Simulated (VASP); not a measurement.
# CoSnN (Cmc2_1) in VASP: settings compared, part 2 of 2

VASP 6.6.1.

## (3) Single point, RPBE, collinear spin, ferromagnetic start

run.py reads:

```python
from ase import Atoms
from ase.calculators.vasp import Vasp
from ase.dft.bandgap import bandgap

atoms = Atoms(
    ['Sn', 'Sn', 'Co', 'Co', 'N', 'N'],
    cell=[[1.525357, -2.636418, 0.0], [1.525357, 2.636418, 0.0], [0.0, 0.0, 11.774627]],
    scaled_positions=[[0.9987305, 0.0012695, 0.927024], [0.0012695, 0.9987305, 0.427024], [0.663689, 0.336311, 0.23038], [0.336311, 0.663689, 0.73038], [0.329732, 0.670268, 0.187236], [0.670268, 0.329732, 0.687236]],
    pbc=True,
)
atoms.set_initial_magnetic_moments([0.0, 0.0, 2.0, 2.0, 0.0, 0.0])
calc = Vasp(
    directory='calc',
    xc='rpbe',
    pp='PBE',
    setups='materialsproject',
    prec='Accurate',
    encut=520,
    ediff=1e-06,
    ismear=0,
    sigma=0.1,
    lreal=False,
    lasph=True,
    nelm=100,
    algo='Normal',
    isif=2,
    lwave=False,
    lcharg=True,
    ispin=2,
    lorbit=11,
    lmaxmix=4,
    lelf=True,
    lvhar=True,
    kpts=[10, 10, 3],
    gamma=True,
    nbands=41,
)
atoms.calc = calc

print('energy (eV):', atoms.get_potential_energy())
print('free energy (eV):', atoms.get_potential_energy(force_consistent=True))
print('forces (eV/A):')
print(atoms.get_forces())
print('stress (eV/A^3, Voigt):', atoms.get_stress())
print('Fermi level (eV):', calc.get_fermi_level())
print('moment (muB):', atoms.get_magnetic_moment())
print('site moments (muB):', atoms.get_magnetic_moments())
gap, top, bottom = bandgap(calc)
print('band gap (eV):', gap, 'from (spin, k, band)', top, 'to', bottom)
```

Potentials or basis: VASP PAW PBE potentials, release 64 (Sn_d, Co, N).

Run with:

```console
$ python run.py
```

Standard output:

```text
energy (eV): -34.03246452
free energy (eV): -34.04136212
forces (eV/A):
[[ 0.         -0.00712006  0.18625311]
 [ 0.          0.00712006  0.18625311]
 [ 0.          0.03033818 -0.18728603]
 [ 0.         -0.03033818 -0.18728603]
 [ 0.         -0.03769961  0.00103292]
 [ 0.          0.03769961  0.00103292]]
stress (eV/A^3, Voigt): [-0.00633793 -0.00667536 -0.02137474 -0.         -0.         -0.        ]
Fermi level (eV): 7.72593876
moment (muB): -0.0023413
site moments (muB): [ 0.     0.    -0.001 -0.001 -0.    -0.   ]
band gap (eV): 0.0 from (spin, k, band) (None, None, None) to (None, None, None)
```

OUTCAR:

```text
ENCUT = 520.000000
   EDIFF = 1.00e-06
   GGA = RP
   PREC = Accurate
   ISIF = 2
   ISMEAR = 0
   ISPIN = 2
   LORBIT = 11
   NELM = 100
   LASPH = .TRUE.
   LREAL = .FALSE.

 ion  position               nearest neighbor table
   1  0.999  0.001  0.927-   4 2.90   4 2.90   4 2.92
   2  0.001  0.999  0.427-   3 2.90   3 2.90   3 2.92
   3  0.664  0.336  0.230-   5 1.83   5 1.83   5 1.83   2 2.90   2 2.90   2 2.92
   4  0.336  0.664  0.730-   6 1.83   6 1.83   6 1.83   1 2.90   1 2.90   1 2.92
   5  0.330  0.670  0.187-   3 1.83   3 1.83   3 1.83
   6  0.670  0.330  0.687-   4 1.83   4 1.83   4 1.83

  LATTYP: Found a base centered orthorhombic cell.
 ALAT       =     3.0507140000
 B/A-ratio  =     1.7283940743
 C/A-ratio  =     3.8596299096

  Lattice vectors:

 A1 = (   1.5253570000,  -2.6364180000,   0.0000000000)
 A2 = (   1.5253570000,   2.6364180000,   0.0000000000)
 A3 = (   0.0000000000,   0.0000000000,  11.7746270000)
[... 2289 lines left out ...]
  -------------------------------------------------------------------------------------
  Total        0.6002198      0.6321747      2.0242474      0.0000000      0.0000000      0.0000000
  in kB       10.1544868     10.6950979     34.2461109      0.0000000      0.0000000      0.0000000
  external PRESSURE =      18.3652319 kB  Pullay stress =       0.0000000 kB

 VOLUME and BASIS-vectors are now :
 -----------------------------------------------------------------------------
  energy-cutoff  :      520.00
  volume of cell :       94.70
      direct lattice vectors                 reciprocal lattice vectors
     1.525357000 -2.636418000  0.000000000     0.327792117 -0.189651262  0.000000000
     1.525357000  2.636418000  0.000000000     0.327792117  0.189651262  0.000000000
     0.000000000  0.000000000 11.774627000     0.000000000  0.000000000  0.084928380

 POSITION                                       TOTAL-FORCE (eV/Angst)
 -----------------------------------------------------------------------------------
      1.52536     -2.62972     10.91536         0.000000     -0.007120      0.186253
      1.52536      2.62972      5.02805         0.000000      0.007120      0.186253
      1.52536     -0.86311      2.71264         0.000000      0.030338     -0.187286
      1.52536      0.86311      8.59995         0.000000     -0.030338     -0.187286
      1.52536      0.89780      2.20463         0.000000     -0.037700      0.001033
      1.52536     -0.89780      8.09195         0.000000      0.037700      0.001033
 -----------------------------------------------------------------------------------
    total drift:                                0.000000     -0.000000     -0.000579

  FREE ENERGIE OF THE ION-ELECTRON SYSTEM (eV)
  ---------------------------------------------------
  free  energy   TOTEN  =       -34.0413621160 eV

  energy  without entropy=      -34.0235669153  energy(sigma->0) =      -34.03246452

 total charge

# of ion       s       p       d       tot
------------------------------------------
    1        1.289   0.979  10.004  12.273
    2        1.289   0.979  10.004  12.273
    3        0.482   0.585   7.388   8.455
    4        0.482   0.585   7.388   8.455
    5        1.301   2.307   0.000   3.608
    6        1.301   2.307   0.000   3.608
--------------------------------------------------
tot          6.145   7.743  34.784  48.672

 magnetization (x)

# of ion       s       p       d       tot
------------------------------------------
    1        0.000   0.000   0.000   0.000
    2        0.000   0.000   0.000   0.000
    3       -0.000  -0.000  -0.001  -0.001
    4       -0.000  -0.000  -0.001  -0.001
    5       -0.000  -0.000   0.000  -0.000
    6       -0.000  -0.000   0.000  -0.000
--------------------------------------------------
tot         -0.000  -0.000  -0.001  -0.001
```

INCAR:

```text
ENCUT = 520.000000
SIGMA = 0.100000
EDIFF = 1.00e-06
ALGO = Normal
GGA = RP
PREC = Accurate
ISIF = 2
ISMEAR = 0
ISPIN = 2
LMAXMIX = 4
LORBIT = 11
NBANDS = 41
NELM = 100
LASPH = .TRUE.
LCHARG = .TRUE.
LELF = .TRUE.
LVHAR = .TRUE.
LWAVE = .FALSE.
LREAL = .FALSE.
MAGMOM = 2*0.0000 2*2.0000 2*0.0000
```

It took 6 min on 1 thread of AMD EPYC 9R45 (Zen 5), shared host; peak memory 0.47 GiB.

Results:

```yaml
Free_energy: -34.0414 eV
Pressure: 1.8 GPa
Largest_force: 0.190 eV/Å
Band_gap_on_the_k_mesh: none (metal or under the smearing width)
Net_moment: 0.00 μB per cell
Valence_electrons_inside_the_program's_atomic_spheres: Sn 12.27; Co 8.46; N 3.61
```

Forces in eV/Å, atoms in the order of the input:
```
Sn   0.000 -0.007  0.186
Sn   0.000  0.007  0.186
Co   0.000  0.030 -0.187
Co   0.000 -0.030 -0.187
N    0.000 -0.038  0.001
N    0.000  0.038  0.001
```

Stress tensor (GPa, compression positive):
```
1.02 0.00 0.00
0.00 1.07 0.00
0.00 0.00 3.42
```

Levels at points of the mesh, in eV from the Fermi level:
Spin up:
```csv
k point,band 24,band 25,band 26,band 27,band 28,band 29,band 30,band 31,band 32,band 33
"(0.00, 0.00, 0.00)",-1.55,-1.54,-1.54,0.85,1.91,2.79,2.79,2.80,2.80,4.95
"(0.50, 0.00, 0.00)",-1.67,-1.56,-1.56,-1.39,-1.11,0.07,0.39,0.42,0.57,2.15
"(0.50, 0.50, 0.00)",-1.65,-1.57,-1.56,-1.38,-1.11,0.07,0.38,0.42,0.58,2.10
```
Spin down:
```
           k point  band 25  band 26  band 27  band 28  band 29  band 30  band 31  band 32
(0.00, 0.00, 0.00)    -1.54    -1.54     0.85     1.91     2.79     2.79     2.80     2.80
(0.50, 0.00, 0.00)    -1.57    -1.56    -1.39    -1.11     0.07     0.39     0.42     0.57
(0.50, 0.50, 0.00)    -1.57    -1.56    -1.38    -1.11     0.07     0.38     0.42     0.58
```

Caveat: the starting moments collapsed, and a magnetic state may lie lower; the PAW data sets were made with another functional, which shifts forces and pressure a little; this functional lacks dispersion, which binds the layers, so the pressure and a relaxed spacing across them are unreliable.

## (4) Single point, PBE, collinear spin, ferromagnetic start

INCAR reads:

```
SYSTEM = CoSnN
ALGO = Normal
EDIFF = 1E-6
ENCUT = 500
GGA = PE
ISIF = 2
ISMEAR = 0
ISPIN = 2
LASPH = .TRUE.
LCHARG = .FALSE.
LMAXMIX = 4
LORBIT = 11
LREAL = .FALSE.
LWAVE = .FALSE.
MAGMOM = 0 0 2 2 0 0
NBANDS = 31
NELM = 100
PREC = Accurate
SIGMA = 0.05
```

KPOINTS reads:

```
k-points
0
G
  10 10 3
  0 0 0
```

POSCAR reads:

```
CoSnN
1.0
    1.5253570000     -2.6364180000      0.0000000000
    1.5253570000      2.6364180000      0.0000000000
    0.0000000000      0.0000000000     11.7746270000
Sn Co N
2 2 2
Cartesian
    1.5253570000     -2.6297241347     10.9153618200
    1.5253570000      2.6297241347      5.0280483200
    1.5253570000     -0.8631052520      2.7126385683
    1.5253570000      0.8631052520      8.5999520683
    1.5253570000      0.8977952400      2.2046340610
    1.5253570000     -0.8977952400      8.0919475610
```

Potentials or basis: VASP PAW PBE potentials, release 64 (Sn, Co, N).

Run with:

```console
$ cat potpaw_PBE.64/Sn/POTCAR potpaw_PBE.64/Co/POTCAR potpaw_PBE.64/N/POTCAR > POTCAR
$ mpirun -np 1 vasp_std > vasp.out
```

Run time: 8 min. Hardware: 1 thread of Intel Xeon Platinum 8375C at 2.90GHz (Ice Lake), shared host; peak memory 0.44 GiB.

Results (log left out):

| Item | Value |
| --- | --- |
| Free energy | -36.6573 eV |
| Pressure | -1.2 GPa |
| Largest force | 0.299 eV/Å |
| Band gap on the k mesh | none (metal or under the smearing width) |
| Net moment | 0.00 μB per cell |
| Valence electrons inside the program's atomic spheres | Sn 3.11; Co 8.46; N 3.60 |

Forces in eV/Å, atoms in the order of the input:
```
Sn   0.000 -0.006  0.136
Sn   0.000  0.006  0.136
Co   0.000  0.033 -0.297
Co   0.000 -0.033 -0.297
N    0.000 -0.040  0.161
N    0.000  0.040  0.161
```

Stress tensor (GPa, compression positive):
```
-2.28  0.00  0.00
 0.00 -2.23  0.00
 0.00  0.00  0.93
```

Levels at points of the mesh, in eV from the Fermi level:
Spin up:
| k point | band 14 | band 15 | band 16 | band 17 | band 18 | band 19 | band 20 | band 21 | band 22 | band 23 |
| --- | --- | --- | --- | --- | --- | --- | --- | --- | --- | --- |
| (0.00, 0.00, 0.00) | -1.54 | -1.53 | -1.53 | 0.85 | 1.92 | 2.78 | 2.79 | 2.80 | 2.80 | 4.92 |
| (0.50, 0.00, 0.00) | -1.67 | -1.55 | -1.54 | -1.38 | -1.10 | 0.08 | 0.38 | 0.42 | 0.58 | 2.15 |
| (0.50, 0.50, 0.00) | -1.65 | -1.56 | -1.55 | -1.37 | -1.10 | 0.07 | 0.38 | 0.41 | 0.59 | 2.09 |
Spin down:
```
           k point  band 14  band 15  band 16  band 17  band 18  band 19  band 20  band 21  band 22  band 23
(0.00, 0.00, 0.00)    -1.54    -1.53    -1.53     0.85     1.93     2.79     2.79     2.80     2.80     4.92
(0.50, 0.00, 0.00)    -1.67    -1.55    -1.54    -1.38    -1.10     0.08     0.38     0.42     0.58     2.15
(0.50, 0.50, 0.00)    -1.65    -1.55    -1.55    -1.37    -1.10     0.07     0.38     0.42     0.59     2.10
```

Caveat: the starting moments collapsed, and a magnetic state may lie lower; this functional lacks dispersion, which binds the layers, so the pressure and a relaxed spacing across them are unreliable.
